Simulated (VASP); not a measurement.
# TiRe (Pm-3m) in VASP: single point with PBEsol

Aim: the single point of TiRe with PBEsol.

Program: VASP 6.6.1. These are calculated values, not measurements. Logs are shortened: lines on timing, memory, paths and dates and some standing lists are left out, and cuts for length are marked.

## Step 1: The undisturbed crystal

It takes space group Pm-3m (No. 221, cubic). Conventional cell: a = 3.086 Å, b = 3.086 Å, c = 3.086 Å, α = 90.00°, β = 90.00°, γ = 90.00°. Ti (site symmetry m-3m) is surrounded by 8 Re at 2.67 Å. Around Re (site symmetry m-3m) lie 8 Ti at 2.67 Å.

## Step 2: Single point, PBEsol (cell and atoms relaxed tightly for response)

INCAR reads:

```
ALGO = Normal ; EDIFF = 1E-6
ENCUT = 520 ; GGA = PS
ISIF = 2 ; ISMEAR = -1
LASPH = True ; LCHARG = False
LREAL = False ; LWAVE = False
NBANDS = 16 ; NELM = 100
PREC = Accurate ; SIGMA = 0.15
```

KPOINTS reads:

```
k-points
0
Gamma
  14 14 14
```

POSCAR reads:

```
TiRe
1.0
    3.0856540503      0.0000000000      0.0000000000
    0.0000000000      3.0856540503      0.0000000000
    0.0000000000      0.0000000000      3.0856540503
Ti Re
1 1
Direct
    0.5000000000      0.5000000000      0.5000000000
    0.0000000000      0.0000000000      0.0000000000
```

Potentials or basis: VASP PAW PBE potentials, release 64 (Ti_sv, Re).

Launch:

```
$ cat potpaw_PBE.64/Ti_sv/POTCAR potpaw_PBE.64/Re/POTCAR > POTCAR
$ mpirun -np 1 vasp_std > vasp.out
```

OUTCAR:

```text
EDIFF = 1E-6
   ENCUT = 520
   GGA = PS
   ISIF = 2
   ISMEAR = -1
   LASPH = True
   LREAL = False
   NELM = 100
   PREC = Accurate

 ion  position               nearest neighbor table
   1  0.500  0.500  0.500-   2 2.67   2 2.67   2 2.67   2 2.67   2 2.67   2 2.67   2 2.67   2 2.67

   2  0.000  0.000  0.000-   1 2.67   1 2.67   1 2.67   1 2.67   1 2.67   1 2.67   1 2.67   1 2.67

  LATTYP: Found a simple cubic cell.
 ALAT       =     3.0856540503

  Lattice vectors:

 A1 = (   3.0856540503,   0.0000000000,   0.0000000000)
 A2 = (   0.0000000000,   3.0856540503,   0.0000000000)
 A3 = (   0.0000000000,   0.0000000000,   3.0856540503)

Analysis of symmetry for initial positions (statically):
=====================================================================
 Subroutine PRICEL returns:
 Original cell was already a primitive cell.

 Routine SETGRP: Setting up the symmetry group for a
 simple cubic supercell.

 Subroutine GETGRP returns: Found 48 space group operations
 (whereof 48 operations were pure point group operations)
 out of a pool of 48 trial point group operations.

The static configuration has the point symmetry O_h .

Analysis of symmetry for dynamics (positions and initial velocities):
=====================================================================
 Subroutine PRICEL returns:
 Original cell was already a primitive cell.

 Routine SETGRP: Setting up the symmetry group for a
 simple cubic supercell.

 Subroutine GETGRP returns: Found 48 space group operations
 (whereof 48 operations were pure point group operations)
 out of a pool of 48 trial point group operations.

The dynamic configuration has the point symmetry O_h .

 Subroutine INISYM returns: Found 48 space group operations
 (whereof 48 operations are pure point group operations),
 and found     1 'primitive' translations

----------------------------------------------------------------------------------------

                                     Primitive cell

  volume of cell :      29.3793

  direct lattice vectors                    reciprocal lattice vectors
     3.085654050  0.000000000  0.000000000     0.324080400  0.000000000  0.000000000
     0.000000000  3.085654050  0.000000000     0.000000000  0.324080400  0.000000000
     0.000000000  0.000000000  3.085654050     0.000000000  0.000000000  0.324080400

  length of vectors
     3.085654050  3.085654050  3.085654050     0.324080400  0.324080400  0.324080400

  position of ions in fractional coordinates (direct lattice)
     0.500000000  0.500000000  0.500000000
     0.000000000  0.000000000  0.000000000

  ion indices of the primitive-cell ions
   primitive index   ion index
                 1           1
                 2           2

----------------------------------------------------------------------------------------

 KPOINTS: k-points

Automatic generation of k-mesh.
 Grid dimensions read from file:
 generate k-points for:   14   14   14

 Generating k-lattice:

  Cartesian coordinates                     Fractional coordinates (reciprocal lattice)
     0.023148600  0.000000000  0.000000000     0.071428571  0.000000000  0.000000000
     0.000000000  0.023148600  0.000000000     0.000000000  0.071428571  0.000000000
     0.000000000  0.000000000  0.023148600     0.000000000  0.000000000  0.071428571

  Length of vectors
     0.023148600  0.023148600  0.023148600

  Shift w.r.t. Gamma in fractional coordinates (k-lattice)
     0.000000000  0.000000000  0.000000000

 Subroutine IBZKPT returns following result:
 ===========================================

 Found    120 irreducible k-points:

 Following reciprocal coordinates:
            Coordinates               Weight
  0.000000  0.000000  0.000000      1.000000
  0.071429  0.000000  0.000000      6.000000
  0.142857  0.000000  0.000000      6.000000
  0.214286  0.000000  0.000000      6.000000
  0.285714  0.000000  0.000000      6.000000
  0.357143  0.000000  0.000000      6.000000
[... 16 lines left out ...]
  0.285714  0.214286  0.000000     24.000000
  0.357143  0.214286  0.000000     24.000000
 [... further k-points ...]
   k-points           NKPTS =    120   k-points in BZ     NKDIM =    120   number of bands    NBANDS=     16
   number of dos      NEDOS =    301   number of ions     NIONS =      2
   total plane-waves  NPLWV =  13824
   dimension x,y,z NGX =    24 NGY =   24 NGZ =   24
   dimension x,y,z NGXF=    48 NGYF=   48 NGZF=   48
   ions per type =               1   1
   NGX,Y,Z   is equivalent  to a cutoff of  12.93, 12.93, 12.93 a.u.
   NGXF,Y,Z  is equivalent  to a cutoff of  25.86, 25.86, 25.86 a.u.
 SYSTEM =  unknown system
   PREC   = accura    normal or accurate (medium, high low for compatibility)
   ISTART =      0    job   : 0-new  1-cont  2-samecut
   ICHARG =      2    charge: 1-file 2-atom 10-const
   ISPIN  =      1    spin polarized calculation?
   LNONCOLLINEAR =      F non collinear calculations
   LSORBIT =      F    spin-orbit coupling
   LASPH  =      T    aspherical Exc in radial PAW
   ENCUT  =  520.0 eV  38.22 Ry    6.18 a.u.   5.74  5.74  5.74*2*pi/ulx,y,z
   NELM   =    100;   NELMIN=  2; NELMDL= -5     # of ELM steps
   EDIFF  = 0.1E-05   stopping-criterion for ELM
   LREAL  =      F    real-space projection
   EDIFFG = 0.1E-04   stopping-criterion for IOM
   NSW    =      0    number of steps for IOM
   IBRION =     -1    ionic relax: 0-MD 1-quasi-New 2-CG
   NFREE  =      0    steps in history (QN), initial steepest desc. (CG)
   ISIF   =      2    stress and relaxation
   ISYM   =      2    0-nonsym 1-usesym 2-fastsym
   POTIM  = 0.5000    time-step for ionic-motion
   TEBEG  =    0.0;   TEEND  =   0.0 temperature during run
   PSTRESS=    0.0 pullay stress
   NELECT =      19.0000    total number of electrons
   NUPDOWN=      -1.0000    fix difference up-down
   EMIN   =  10.00;   EMAX   =-10.00  energy-range for DOS
   EFERMI =   0.00;   METHOD = LEGACY
   ISMEAR =    -1;   SIGMA  =   0.15  broadening in eV -4-tet -1-fermi 0-gaus
   EFERMI_NEDOS =   21; number of points for ismear=-14 and -15
   IALGO  =     38    algorithm
   IMIX   =      4    mixing-type and parameters
     AMIX     =   0.40;   BMIX     =  1.00
     AMIX_MAG =   1.60;   BMIX_MAG =  1.00
  volume/ion in A,a.u.               =      14.69        99.13
  Fermi-wavevector in a.u.,A,eV,Ry     =   1.415725  2.675332 27.269835  2.004276
  Thomas-Fermi vector in A             =   2.537133
   LORBIT       =      0    0 simple, 1 ext, 2 COOP (PROOUT), +10 PAW based schemes
   GGA     = PS    functional components
   LHFCALC =     F    Hartree Fock is set to
   AEXX    =    0.0000 exact exchange contribution
   IVDW    =     0    specifies the selected vdW correction
   LEPSILON=     F    determine dielectric tensor
   LRPA    =     F    only Hartree local field effects (RPA)
 non-spin polarized calculation
  energy-cutoff  :      520.00
  volume of cell :       29.38
 maximum number of plane-waves:       840
 NGX is ok and might be reduce to    24
   NGX = 11   NGY = 11   NGZ = 11

 number of electron      19.0000005 magnetization

 Free energy of the ion-electron system (eV)
  ---------------------------------------------------
  ext. energy  EPLUGINS =         0.00000000
  ---------------------------------------------------
  free energy    TOTEN  =       -22.57641559 eV

  energy without entropy =      -22.45896005  energy(sigma->0) =      -22.51768782

 E-fermi :   8.4045     XC(G=0): -13.1717

 val. band max:        8.3902320927   @ k =   0.5000   0.5000   0.2857
 cond. band min:       8.4131119204   @ k =   0.4286   0.1429   0.0000
 fundamental gap:      0.0228798277
 Fermi energy:         8.4044706916

 k-point     1 :       0.0000    0.0000    0.0000
  band No.  band energies     occupation
      1     -47.4193      2.00000
      2     -23.6875      2.00000
      3     -23.6875      2.00000
      4     -23.6875      2.00000
      5       0.5848      2.00000
      6       4.0045      2.00000
[... 8 lines left out ...]
     15      13.3148      0.00000
     16      18.1266      0.00000

 k-point     2 :       0.0714    0.0000    0.0000
  band No.  band energies     occupation
      1     -47.4179      2.00000
      2     -23.7004      2.00000
      3     -23.6874      2.00000
      4     -23.6874      2.00000
      5       0.6993      2.00000
      6       4.0616      2.00000
[... 8 lines left out ...]
     15      13.2387      0.00000
     16      17.7402      0.00000

 k-point     3 :       0.1429    0.0000    0.0000
  band No.  band energies     occupation
      1     -47.4141      2.00000
      2     -23.7364      2.00000
      3     -23.6870      2.00000
      4     -23.6870      2.00000
      5       1.0329      2.00000
      6       4.2308      2.00000
[... 8 lines left out ...]
     15      13.0188      0.00000
     16      16.7834      0.00000

 k-point     4 :       0.2143    0.0000    0.0000
  band No.  band energies     occupation
      1     -47.4086      2.00000
      2     -23.7879      2.00000
      3     -23.6864      2.00000
      4     -23.6864      2.00000
      5       1.5549      2.00000
      6       4.5049      2.00000
[... 8 lines left out ...]
     15      12.6784      0.00000
     16      15.6006      0.00000
[... 324 lines left out ...]
 k-point    22 :       0.2143    0.2143    0.0000
  band No.  band energies     occupation
      1     -47.3996      2.00000
      2     -23.7908      2.00000
      3     -23.7641      2.00000
      4     -23.6815      2.00000
      5       2.3644      2.00000
      6       4.8734      2.00000
[... 8 lines left out ...]
     15      13.5484      0.00000
     16      16.7612      0.00000

 k-point    23 :       0.2857    0.2143    0.0000
  band No.  band energies     occupation
      1     -47.3944      2.00000
      2     -23.8320      2.00000
      3     -23.7686      2.00000
      4     -23.6788      2.00000
      5       2.8711      2.00000
      6       5.0198      2.00000
[... 8 lines left out ...]
     15      13.4980      0.00000
     16      15.7931      0.00000

 k-point    24 :       0.3571    0.2143    0.0000
  band No.  band energies     occupation
      1     -47.3898      2.00000
      2     -23.8762      2.00000
      3     -23.7652      2.00000
      4     -23.6763      2.00000
      5       3.3775      2.00000
      6       5.0860      2.00000
[... 8 lines left out ...]
     15      13.2473      0.00000
     16      14.5511      0.00000

 [... further k-points ...]
[... 5 lines left out ...]
  --------------------------------------------------------------------------------------
  -------------------------------------------------------------------------------------
  Total       -0.0127309     -0.0127309     -0.0127309      0.0000000      0.0000000     -0.0000000
  in kB       -0.6942666     -0.6942666     -0.6942666      0.0000000      0.0000000     -0.0000000
  external PRESSURE =      -0.6942666 kB  Pullay stress =       0.0000000 kB

 VOLUME and BASIS-vectors are now :
 -----------------------------------------------------------------------------
  energy-cutoff  :      520.00
  volume of cell :       29.38
      direct lattice vectors                 reciprocal lattice vectors
     3.085654050  0.000000000  0.000000000     0.324080400  0.000000000  0.000000000
     0.000000000  3.085654050  0.000000000     0.000000000  0.324080400  0.000000000
     0.000000000  0.000000000  3.085654050     0.000000000  0.000000000  0.324080400

 POSITION                                       TOTAL-FORCE (eV/Angst)
 -----------------------------------------------------------------------------------
      1.54283      1.54283      1.54283         0.000000      0.000000      0.000000
      0.00000      0.00000      0.00000         0.000000      0.000000      0.000000
 -----------------------------------------------------------------------------------
    total drift:                                0.000000      0.000000     -0.000000

  FREE ENERGIE OF THE ION-ELECTRON SYSTEM (eV)
  ---------------------------------------------------
  free  energy   TOTEN  =       -22.5764155911 eV

  energy  without entropy=      -22.4589600509  energy(sigma->0) =      -22.51768782
```

It took 39 s on 1 thread of Intel Xeon Platinum 8375C at 2.90GHz (Ice Lake), shared host; peak memory 0.19 GiB.

What came out:

```
Free energy            : -22.5764 eV
Pressure               : -0.1 GPa
Band gap on the k mesh : none (metal or under the smearing width)
```

Caveat: the PAW data sets were made with another functional, which shifts forces and pressure a little.
